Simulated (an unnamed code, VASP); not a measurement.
**Al2O3 (liquid Al2O3 at 2363 K) in two plane-wave programs**

One calculation is typed for both programs; each brings its own data sets. How far apart do they land? The cell is taken from a series of runs on this material, whose earlier steps may have relaxed, scaled, displaced or heated it; both programs get it as it stands.

Calculated with the unnamed code; plane waves, with VASP 6.6.1 beside it; PBE.

## Step 1: The structure

The cell holds 110 atoms: 44 Al and 66 O. Its edges and angles: a = 10.829 Å, b = 10.829 Å, c = 10.829 Å, α = 90.0°, β = 90.0°, γ = 90.0°. As first built, before any earlier steps moved the atoms or strained the cell (in the runner's words): 110 atoms (44 Al, 66 O) placed at random at 2.93 g/cm^3, melted at 4500 K for 20 ps at fixed volume with the Morse and Coulomb pair potential with partial charges (Pedone, Malavasi, Menziani, Cormack and Segre, J. Phys. Chem. B 110, 11780 (2006)). Snapshot at the end of a hold of 20 ps at 2363 K and fixed volume. Then every atom was moved at random, 0.03 A r.m.s. a Cartesian component (hydrogen 0.6 of that).

## Step 2: unnamed code: single point, PBE

The unnamed code runs on its default PAW (the set named soft_2) files.

A single point takes one fixed geometry, so differences don't come from the geometry; what else differs is listed under the comparison.

input.yaml reads:

```yaml
crystal:
  lattice:
    - [10.8291, 0.0, 0.0]
    - [0.0, 10.8291, 0.0]
    - [0.0, 0.0, 10.8291]
  atoms:
    - { symbol: Al, position: [0.42561, 0.15489, 0.25193] }
    - { symbol: Al, position: [0.57965, 0.73694, 0.16753] }
    - { symbol: Al, position: [0.55378, 0.04399, 0.7089] }
    - { symbol: Al, position: [0.96023, 0.64092, 0.73588] }
    - { symbol: Al, position: [0.53834, 0.39119, 0.67554] }
    - { symbol: Al, position: [0.88189, 0.39935, 0.28991] }
    - { symbol: Al, position: [0.59844, 0.98836, 0.41469] }
    - { symbol: Al, position: [0.25975, 0.59995, 0.98809] }
    - { symbol: Al, position: [0.70238, 0.16699, 0.18401] }
    - { symbol: Al, position: [0.38251, 0.76772, 0.51914] }
    - { symbol: Al, position: [0.94909, 0.0284, 0.57185] }
    - { symbol: Al, position: [0.39936, 0.77802, 0.79481] }
    - { symbol: Al, position: [0.42844, 0.19356, 0.59323] }
    - { symbol: Al, position: [0.25865, 0.99734, 0.80975] }
    - { symbol: Al, position: [0.3321, 0.89688, 0.33374] }
    - { symbol: Al, position: [0.63227, 0.44074, 0.4018] }
    - { symbol: Al, position: [0.40696, 0.41924, 0.12031] }
    - { symbol: Al, position: [0.52386, 0.58938, 0.91031] }
    - { symbol: Al, position: [0.8255, 0.55323, 0.58584] }
    - { symbol: Al, position: [0.15251, 0.19939, 0.04009] }
    - { symbol: Al, position: [0.32388, 0.44525, 0.51672] }
    - { symbol: Al, position: [0.79839, 0.10623, 0.84691] }
    - { symbol: Al, position: [0.99474, 0.75005, 0.97382] }
    - { symbol: Al, position: [0.98155, 0.32306, 0.62341] }
    - { symbol: Al, position: [0.89237, 0.18367, 0.02936] }
    - { symbol: Al, position: [0.6519, 0.72808, 0.66239] }
    - { symbol: Al, position: [0.74788, 0.4189, 0.85111] }
    - { symbol: Al, position: [0.80788, 0.8187, 0.44086] }
    - { symbol: Al, position: [0.03082, 0.443, 0.87779] }
    - { symbol: Al, position: [0.65534, 0.86248, 0.90985] }
[... 74 atom lines left out ...]
    - { symbol: O, position: [0.22602, 0.82742, 0.4831] }
    - { symbol: O, position: [0.78128, 0.85792, 0.00432] }
    - { symbol: O, position: [0.68044, 0.50105, 0.53639] }
    - { symbol: O, position: [0.61556, 0.74046, 0.82659] }
    - { symbol: O, position: [0.5468, 0.06927, 0.5708] }
    - { symbol: O, position: [0.38326, 0.00216, 0.19436] }
kpoints:
  mp_grid: { grid: [1, 1, 1] }
hamiltonian:
  xc: pbe
scf:
  occupations: { method: fermi_dirac, width: 0.05 }
output:
  forces: true
  eigenvalues: true
```

Command:

```bash
dft run input.yaml --threads 4 --pin off --max-ram 15872MiB --backend cpu --events-out ev --progress --plain --runs-dir out
```

Numbers of over 12 decimals in the logs are rounded to 6 here.

The program printed:

```text
Engine: dft, aarch64-unknown-linux-gnu
Pseudopotentials: kind: paw
Pseudopotential: Al, paw, valence charge 3, recommended cutoff 420 eV (normal), Al.paw
Pseudopotential: O, paw, valence charge 6, recommended cutoff 420 eV (normal), O.paw
Functional definition: PBE
  parameter kappa = 0.804
  parameter beta = 0.066725
  exchange = pbe_x(kappa = kappa, mu = beta*pi^2/3)
  correlation = pbe_c(beta = beta)
Crystal: 110 atoms, lattice volume = 1269.922 Å³
Basis set: ecut = 420 eV, 24837 PW (Γ), exchange–correlation on 150×150×150 points (8 copies of the dense FFT grid, shifted against one another)
Bands: 374, of which v1, the nominal top of the filled ones, is band 264 counted from 1 (263 counted from 0)
Symmetry: 1 space group operations
Space group: P1 (ITA 1), of the structure as read, at distance tolerance 1.1e-4 Å
k-points: 1
Non-local potential: Al, projectors of the file, l = 0: 2, l = 1: 2, l = 2: 1
Non-local potential: O, projectors of the file, l = 0: 2, l = 1: 2, l = 2: 1
PAW form: soft (Blöchl's): semilocal exchange-correlation on the pseudo side does not see the compensation charge
PAW one-centre angular grid: Al, 110 points (default); XC on 64 Gauss nodes
PAW one-centre angular grid: O, 110 points (default); XC on 64 Gauss nodes
Initial density: superposition of atomic densities (neutral atoms: chi_scale 0, normalization atom), corrected by the library's trained network
Initial wavefunctions: pseudopotential atomic-orbital guess
Functional: x = pbe(κ = 0.804, μ = 0.219515), c = pbe(β = 0.066725)
SCF iter   1: F=—  HF=-61194.716832 eV  |F-HF|=—  |Δ(HF+E_count)|=         —  Δρ=3.96e-3  dr2=2.72e-1  ethr=1.77e-3  ⟨swp⟩=6.0  Hψ=1674  notcnv=0  defer=36
preconditioner: auto → Resta (q_TF=auto, 2.357 Å⁻¹)  ε∞=3.7  [insulator: Δε(μ)=1.002 eV  Ē_g=14.461 eV  σ=0.050 eV  W_gap=1.00  n_scr=256 (ndim 8)  ℏωp=23.9 eV  f_vac=0.032  D(μ)=0.00/eV (n_scr^D=0)  ε∞_Penn≈3.7]
SCF iter   2: F=—  HF=-61194.678431 eV  |F-HF|=—  |Δ(HF+E_count)|=   3.84e-2  Δρ=2.20e-3  dr2=5.68e-2  ethr=5.15e-5  ⟨swp⟩=2.0  Hψ=636  notcnv=0  defer=103
SCF iter   3: F=—  HF=-61194.676913 eV  |F-HF|=—  |Δ(HF+E_count)|=   1.52e-3  Δρ=9.45e-4  dr2=1.90e-2  ethr=1.08e-5  ⟨swp⟩=2.0  Hψ=469  notcnv=0  defer=35
automatic band count: iteration 3 solves 306 bands in place of 374: the levels show a gap, and the empty bands left out lie too high to hold charge; the band table lists the bands solved (type scf.n_extra_bands for more)
SCF iter   4: F=—  HF=-61194.676526 eV  |F-HF|=—  |Δ(HF+E_count)|=   3.87e-4  Δρ=3.94e-4  dr2=1.97e-3  ethr=3.61e-6  ⟨swp⟩=2.0  Hψ=472  notcnv=0  defer=35
SCF iter   5: F=—  HF=-61194.676502 eV  |F-HF|=—  |Δ(HF+E_count)|=   2.40e-5  Δρ=2.11e-4  dr2=5.36e-4  ethr=3.73e-7  ⟨swp⟩=2.0  Hψ=521  notcnv=0  defer=35
SCF iter   6: F=—  HF=-61194.676585 eV  |F-HF|=—  |Δ(HF+E_count)|=   8.32e-5  Δρ=9.33e-5  dr2=1.04e-4  ethr=1.01e-7  ⟨swp⟩=3.0  Hψ=470  notcnv=0  defer=35
SCF iter   7: F=—  HF=-61194.676575 eV  |F-HF|=—  |Δ(HF+E_count)|=   1.01e-5  Δρ=2.52e-5  dr2=1.05e-5  ethr=1.97e-8  ⟨swp⟩=2.0  Hψ=523  notcnv=0  defer=35
SCF iter   8: F=—  HF=-61194.674417 eV  |F-HF|=—  |Δ(HF+E_count)|=   2.16e-3  Δρ=1.42e-5  dr2=2.60e-6  ethr=1.99e-9  ⟨swp⟩=2.0  Hψ=571  notcnv=0  defer=37
SCF iter   9: F=—  HF=-61194.674419 eV  |F-HF|=—  |Δ(HF+E_count)|=   1.70e-6  Δρ=6.70e-6  dr2=5.79e-7  ethr=4.93e-10  ⟨swp⟩=2.0  Hψ=527  notcnv=0  defer=37
SCF iter  10: F=-61194.674419 eV  HF=-61194.674419 eV  |F-HF|=7.38e-8  |Δ(HF+E_count)|=   3.98e-7  Δρ=2.07e-6  dr2=7.03e-8  ethr=1.89e-11  ⟨swp⟩=11.0  Hψ=1423  notcnv=0
SCF 1 converged in 10 iterations: F = -61194.674419 eV  dr2 = 7.03e-8
  greatest PAW one-centre occupation: 0.875 electrons in one spin orbital (limit 2), on the O atom at site 69 (counted from 0), in its partial waves of l = 0
SCF converged after 10 iterations
Free energy (F): -61194.674419 eV
Harris-Foulkes:  -61194.674419 eV  (|F-HF|=7.38e-8)
Internal energy: -61194.673079 eV  (E = F + TS)
E sigma→0 (E₀):  -61194.673749 eV
Entropy (-TS):   -0.001341 eV (-0.012 meV/atom)
Fermi energy:    6.590881 eV
--- Per-component energies (eV) ---
  E_band       = -956.559065
  E_kinetic    = 12820.107049
  E_local      = -29329.142581  (includes V_loc(G=0)·N_el)
  E_nonlocal   = 3596.583177
  E_hartree    = 11037.184122
  E_xc         = -6674.297430
  E_vxc        = -7561.387316  (∫ρ·V_xc dr)
  E_paw        = -31032.152700  (= ΣΔE_a)
  E_vpaw       = -2557.251556  (= ΣTr[D̂ρ^β])
  E_aug_tail   = 0.165087  (compensation charges beyond the density's cutoff)
  E_ewald      = -21613.119802
  E_smearing   = -0.001341  (= −TS)
  E_closure    = -0.000000  (closes the sum)
  Σ components = -61194.674419   (vs F -61194.674419, Δ=0.00e0)
--- Forces (eV/Å), atoms counted from 1 ---
  atom   1  Al     0.23662389    -5.84520561     4.86131358
  atom   2  Al    -2.09016486     3.47248437     2.09468302
  atom   3  Al    -4.69643374    -0.54018506     5.22987449
  atom   4  Al     0.39569117     0.52523298     1.65964383
  atom   5  Al    -1.31165855     2.09475213    -0.33065949
  atom   6  Al    -2.32497224    -1.38516372     1.48613786
  atom   7  Al    -1.64438658    -0.67690135     1.29655574
  atom   8  Al    -0.90220971    -0.13223623    -1.80091670
  atom   9  Al    -0.58656582     3.15104675    -0.78298854
  atom  10  Al     0.64700014    -2.14116839     0.83289683
  atom  11  Al    -0.71771374    -0.22398286     1.33887550
  atom  12  Al    -2.09725600    -1.44874700    -2.13579774
  atom  13  Al    -1.38707567     0.73437967    -3.27421853
  atom  14  Al     6.10241185    -0.03645002     0.99342072
  atom  15  Al    -1.96989122     0.39634595    -3.25613922
  atom  16  Al    -0.22792942    -2.30992557    -3.97189008
  atom  17  Al     3.50040888     0.45622607     0.81625856
  atom  18  Al    16.42964524    -3.73643503     0.44781861
  atom  19  Al     0.85071050     0.36590924    -2.69802594
  atom  20  Al    -0.37570084     3.92544507    -2.55130401
  atom  21  Al     0.91836083    -0.30572791     0.38601619
  atom  22  Al    -1.62773676    -2.28050801    -1.54167758
  atom  23  Al     0.23565673    -2.72281603     1.66593045
  atom  24  Al     2.33983038     5.58827828    -0.53322270
[...]
atom 103  O     -0.37397802    -0.16413443     0.46610923
  atom 104  O     -0.25770995    -0.12620103    -0.11057472
  atom 105  O      2.43952327     0.39598038    -0.50275244
  atom 106  O      1.47006103    -0.84434064     0.00023337
  atom 107  O     -0.59474885     0.33076993     3.46579196
  atom 108  O     -1.51711679    -2.23671653    -0.41259815
  atom 109  O      0.81238903     0.85396760    -8.51547837
  atom 110  O     -0.93073751     0.94057980     3.25644782
  max |Σ_I F_I| component: 3.35e-4 eV/Å
--- Band table (eV) ---
  k-point 0: bands = [... 260 lower, 5.5975, 5.6606, 5.9477, 6.2359, 6.9457, 8.1991, 8.4545, 8.6591, ... 38 higher]
```

The job ended after 14 s (4 threads of Arm Neoverse V1, shared host; peak memory 1.6 GiB).

## Step 3: VASP: single point, PBE

The same cell, functional, mesh and smearing now go to VASP, with its own data sets.

Lines of VASP's logs that name or quote its potential files are left out.

INCAR reads:

```
SYSTEM = Al2O3
PREC = Accurate
ENCUT = 520
EDIFF = 1E-06
NELM = 120
ISMEAR = -1
SIGMA = 0.05
LREAL = Auto
ALGO = Normal
GGA = PE
NBANDS = 344
LORBIT = 11
LWAVE = .FALSE.
LCHARG = .FALSE.
ISIF = 2
LASPH = .TRUE.
GGA_COMPAT = .FALSE.
EFERMI = MIDGAP
NCORE = 2
```

POSCAR reads:

```
Al2O3
1.0
   10.8291000000      0.0000000000      0.0000000000
    0.0000000000     10.8291000000      0.0000000000
    0.0000000000      0.0000000000     10.8291000000
Al O
44 66
Direct
    0.4256100000      0.1548900000      0.2519300000
    0.5796500000      0.7369400000      0.1675300000
    0.5537800000      0.0439900000      0.7089000000
    0.9602300000      0.6409200000      0.7358800000
    0.5383400000      0.3911900000      0.6755400000
    0.8818900000      0.3993500000      0.2899100000
    0.5984400000      0.9883600000      0.4146900000
    0.2597500000      0.5999500000      0.9880900000
    0.7023800000      0.1669900000      0.1840100000
    0.3825100000      0.7677200000      0.5191400000
    0.9490900000      0.0284000000      0.5718500000
    0.3993600000      0.7780200000      0.7948100000
    0.4284400000      0.1935600000      0.5932300000
    0.2586500000      0.9973400000      0.8097500000
    0.3321000000      0.8968800000      0.3337400000
    0.6322700000      0.4407400000      0.4018000000
    0.4069600000      0.4192400000      0.1203100000
    0.5238600000      0.5893800000      0.9103100000
    0.8255000000      0.5532300000      0.5858400000
    0.1525100000      0.1993900000      0.0400900000
    0.3238800000      0.4452500000      0.5167200000
    0.7983900000      0.1062300000      0.8469100000
    0.9947400000      0.7500500000      0.9738200000
    0.9815500000      0.3230600000      0.6234100000
    0.8923700000      0.1836700000      0.0293600000
    0.6519000000      0.7280800000      0.6623900000
    0.7478800000      0.4189000000      0.8511100000
    0.8078800000      0.8187000000      0.4408600000
    0.0308200000      0.4430000000      0.8777900000
    0.6553400000      0.8624800000      0.9098500000
[... 74 atom lines left out ...]
    0.2260200000      0.8274200000      0.4831000000
    0.7812800000      0.8579200000      0.0043200000
    0.6804400000      0.5010500000      0.5363900000
    0.6155600000      0.7404600000      0.8265900000
    0.5468000000      0.0692700000      0.5708000000
    0.3832600000      0.0021600000      0.1943600000
```

KPOINTS reads:

```
Automatic mesh
0
Gamma
1 1 1
0 0 0
```

PAW data sets: Al and O (PBE family, release 64).

Command:

```bash
mpirun -np 8 vasp_gam
```

The program printed:

```text
[banner, memory and clock lines left out]
running    8 mpi-ranks, on    1 nodes
[...]
LDA part: xc-table for (Slater+PW92), standard interpolation
 POSCAR, INCAR and KPOINTS ok, starting setup
[...]
entering main loop
       N       E                     dE             d eps       ncg     rms          rms(c)
DAV:   1     0.457031116375E+04    0.45703E+04   -0.30575E+05   696   0.151E+03
DAV:   2    -0.437759696297E+03   -0.50081E+04   -0.47824E+04   872   0.355E+02
DAV:   3    -0.874087629327E+03   -0.43633E+03   -0.43227E+03   800   0.111E+02
DAV:   4    -0.882545023499E+03   -0.84574E+01   -0.84211E+01   808   0.168E+01
[...]
DAV:  17    -0.751488845075E+03   -0.19786E-05   -0.32790E-05   808   0.146E-02    0.965E-03
DAV:  18    -0.751488845432E+03   -0.35682E-06   -0.12740E-05   768   0.858E-03    0.561E-03
DAV:  19    -0.751488845470E+03   -0.38526E-07   -0.31204E-06   664   0.475E-03
   1 F= -.75148885E+03 E0= -.75148805E+03  d E =-.158732E-02
```

Parts of OUTCAR (step 3):

```text
  Total       39.8430452     33.0864239     -3.0218397    -22.9103884     19.0011835     17.6893749
  in kB       50.2673527     41.7429675     -3.8124566    -28.9045320     23.9725450     22.3175223
  external PRESSURE =      29.3992879 kB  Pullay stress =       0.0000000 kB

 POSITION                                       TOTAL-FORCE (eV/Angst)
 -----------------------------------------------------------------------------------
      4.60897      1.67732      2.72818         0.251419     -5.931161      4.916390
      6.27709      7.98040      1.81420        -2.102115      3.515112      2.123240
      5.99694      0.47637      7.67675        -4.818578     -0.533066      5.295004
     10.39843      6.94059      7.96892         0.394482      0.550929      1.674168
      5.82974      4.23624      7.31549        -1.283505      2.138051     -0.316617
      9.55007      4.32460      3.13946        -2.299259     -1.400677      1.489860
      6.48057     10.70305      4.49072        -1.638157     -0.675583      1.313135
[...]
0.16125      9.82589      0.26466         0.622062     -1.996961     -1.004270
     10.59617      6.51446      9.64721        -0.007982     -0.925902      1.241713
      9.61949      2.49546      2.19506         0.115776     -1.631034      0.973531
      0.21409      3.47679      0.02025        -0.450981     -1.988804     -0.006388
      0.88420      6.79396      6.84237        -0.771201      1.877261     -0.037809
      4.57454     10.14243      8.39450         0.555172      2.313585     -0.187670
[...]
-----------------------------------------------------------------------------------
    total drift:                                0.019819     -0.006626      0.015560

  FREE ENERGIE OF THE ION-ELECTRON SYSTEM (eV)
  ---------------------------------------------------
  free  energy   TOTEN  =      -751.4888454701 eV

  energy  without entropy=     -751.4872581506  energy(sigma->0) =     -751.48805181

[... 3 further parts left out ...]
[key lines of the parts left out:]
E-fermi :   5.4056
```

The run ends at a pressure of 2.94 GPa, with forces up to 17 eV/Å.

## Step 4: Comparison

Known differences besides the potentials themselves: the cutoff is 420 eV in the unnamed code and 520 eV in VASP (PREC = Accurate, projectors in real space). Total energies have different zeros and are not compared.

Compared:

```
              quantity  unnamed  VASP  difference
gap on the k mesh (eV)   0.710  0.691      +0.019
```

Forces on 8 of the 110 atoms, those with the largest forces and the largest differences (eV/Å; atoms numbered as in POSCAR):

```
atom         unnamed x, y, z            VASP x, y, z
Al18   16.430, -3.736, 0.448   16.560, -3.668, 0.410
Al27    7.919, -1.132, 5.283    8.031, -1.182, 5.332
Al43    8.061, 5.762, -4.076    8.132, 5.811, -4.200
 O51    5.629, -1.834, 5.665    5.762, -1.896, 5.805
 O70  -13.759, 7.963, -1.431  -13.856, 8.020, -1.431
 O84   -8.260, -5.880, 5.263   -8.358, -5.942, 5.362
 O87   -6.904, 3.041, -4.860   -7.025, 3.102, -4.907
O109    0.812, 0.854, -8.515    0.814, 0.888, -8.703
```

The forces differ by 38 meV/Å r.m.s., which is 1.4 % of the r.m.s. force of 2.731 eV/Å (both taken over all components). A gap on the mesh is an upper bound, since the band edges may lie between its points.

## Step 5: Outcome

| Item | Value |
| --- | --- |
| r.m.s. force difference (single point, PBE) | 1.4 % of the r.m.s. force |

What this shows: The r.m.s. force difference is 1.4 % of the r.m.s. force (single point, PBE), within the 3 % picked in this series as the mark of a large difference. How closely two codes agree says nothing of how well the functional describes the real material.

[Lines on the potential files, build, host, timing and source positions are cut from VASP's logs without a mark.]

[Logs are printed without paths, hosts, clocks, repeated set-up lines and the standing remarks that a program may print on its own settings, such as how far it seeks lower states.]

[Hosts, paths, dates, database ids (printed as entryN), source tags and the programs' standing remarks are cut or masked in the printed files.]

[VASP runs that did not converge can be left out without a line of their own.]
